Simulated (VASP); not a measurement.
TaRu:

```
Ta Ru
1.0
     3.18700    0.00000    0.00000
     0.00000    3.18700    0.00000
     0.00000    0.00000    3.18700
Ta Ru
1 1
Cartesian
  1.5935 1.5935 1.5935
  0.0000 0.0000 0.0000
```

```yaml
Program: VASP 6.6.1
Task: relaxation of cell and atoms
Functional: PBEsol
Potentials_or_basis: VASP PAW PBE potentials, release 64 (Ta_pv, Ru_pv)
Cutoff: 600 eV
k_mesh: 10 × 10 × 10
Occupations: fermi-dirac, width 0.05 eV
Spin: no spin polarisation
```

At the start: pressure -10.9 GPa; volume 16.19 Å³/atom.

Problem. How do energy, volume and symmetry change on relaxing?

Solution. Over 7 steps the energy falls by 24.6 meV/atom and the volume is 15.49 Å³/atom (-4.3 %); space group Pm-3m (No. 221, to 0.05 Å).

The path:
```csv
step,energy change (eV),largest force (eV/Å),pressure (GPa),volume (Å³)
1,0.0000,0.0000,-10.91,32.37
2,0.3708,0.0000,42.61,27.48
3,-0.0491,0.0000,-0.58,31.05
4,-0.0492,0.0000,-0.08,30.99
5,-0.0492,0.0000,0.16,30.97
6,-0.0491,0.0000,-0.34,31.02
7,-0.0492,0.0000,0.01,30.98
```

Final structure:
```yaml
crystal:
  lattice:
    - [3.14079, 0.00000, 0.00000]
    - [0.00000, 3.14079, 0.00000]
    - [0.00000, 0.00000, 3.14079]
  atoms:
    - { symbol: Ta, position: [0.50000, 0.50000, 0.50000] }
    - { symbol: Ru, position: [0.00000, 0.00000, 0.00000] }
```

Caveat: the PAW data sets were made with another functional, which shifts forces and pressure a little.

The PBEsol cell relaxation behind this (2 atoms in its input) needed 2.2 min of wall time on one MPI rank of Intel Xeon 6975P-C. The command was `mpirun -np 1 vasp_std > vasp.out`. The host was shared with other jobs, which can slow a run.
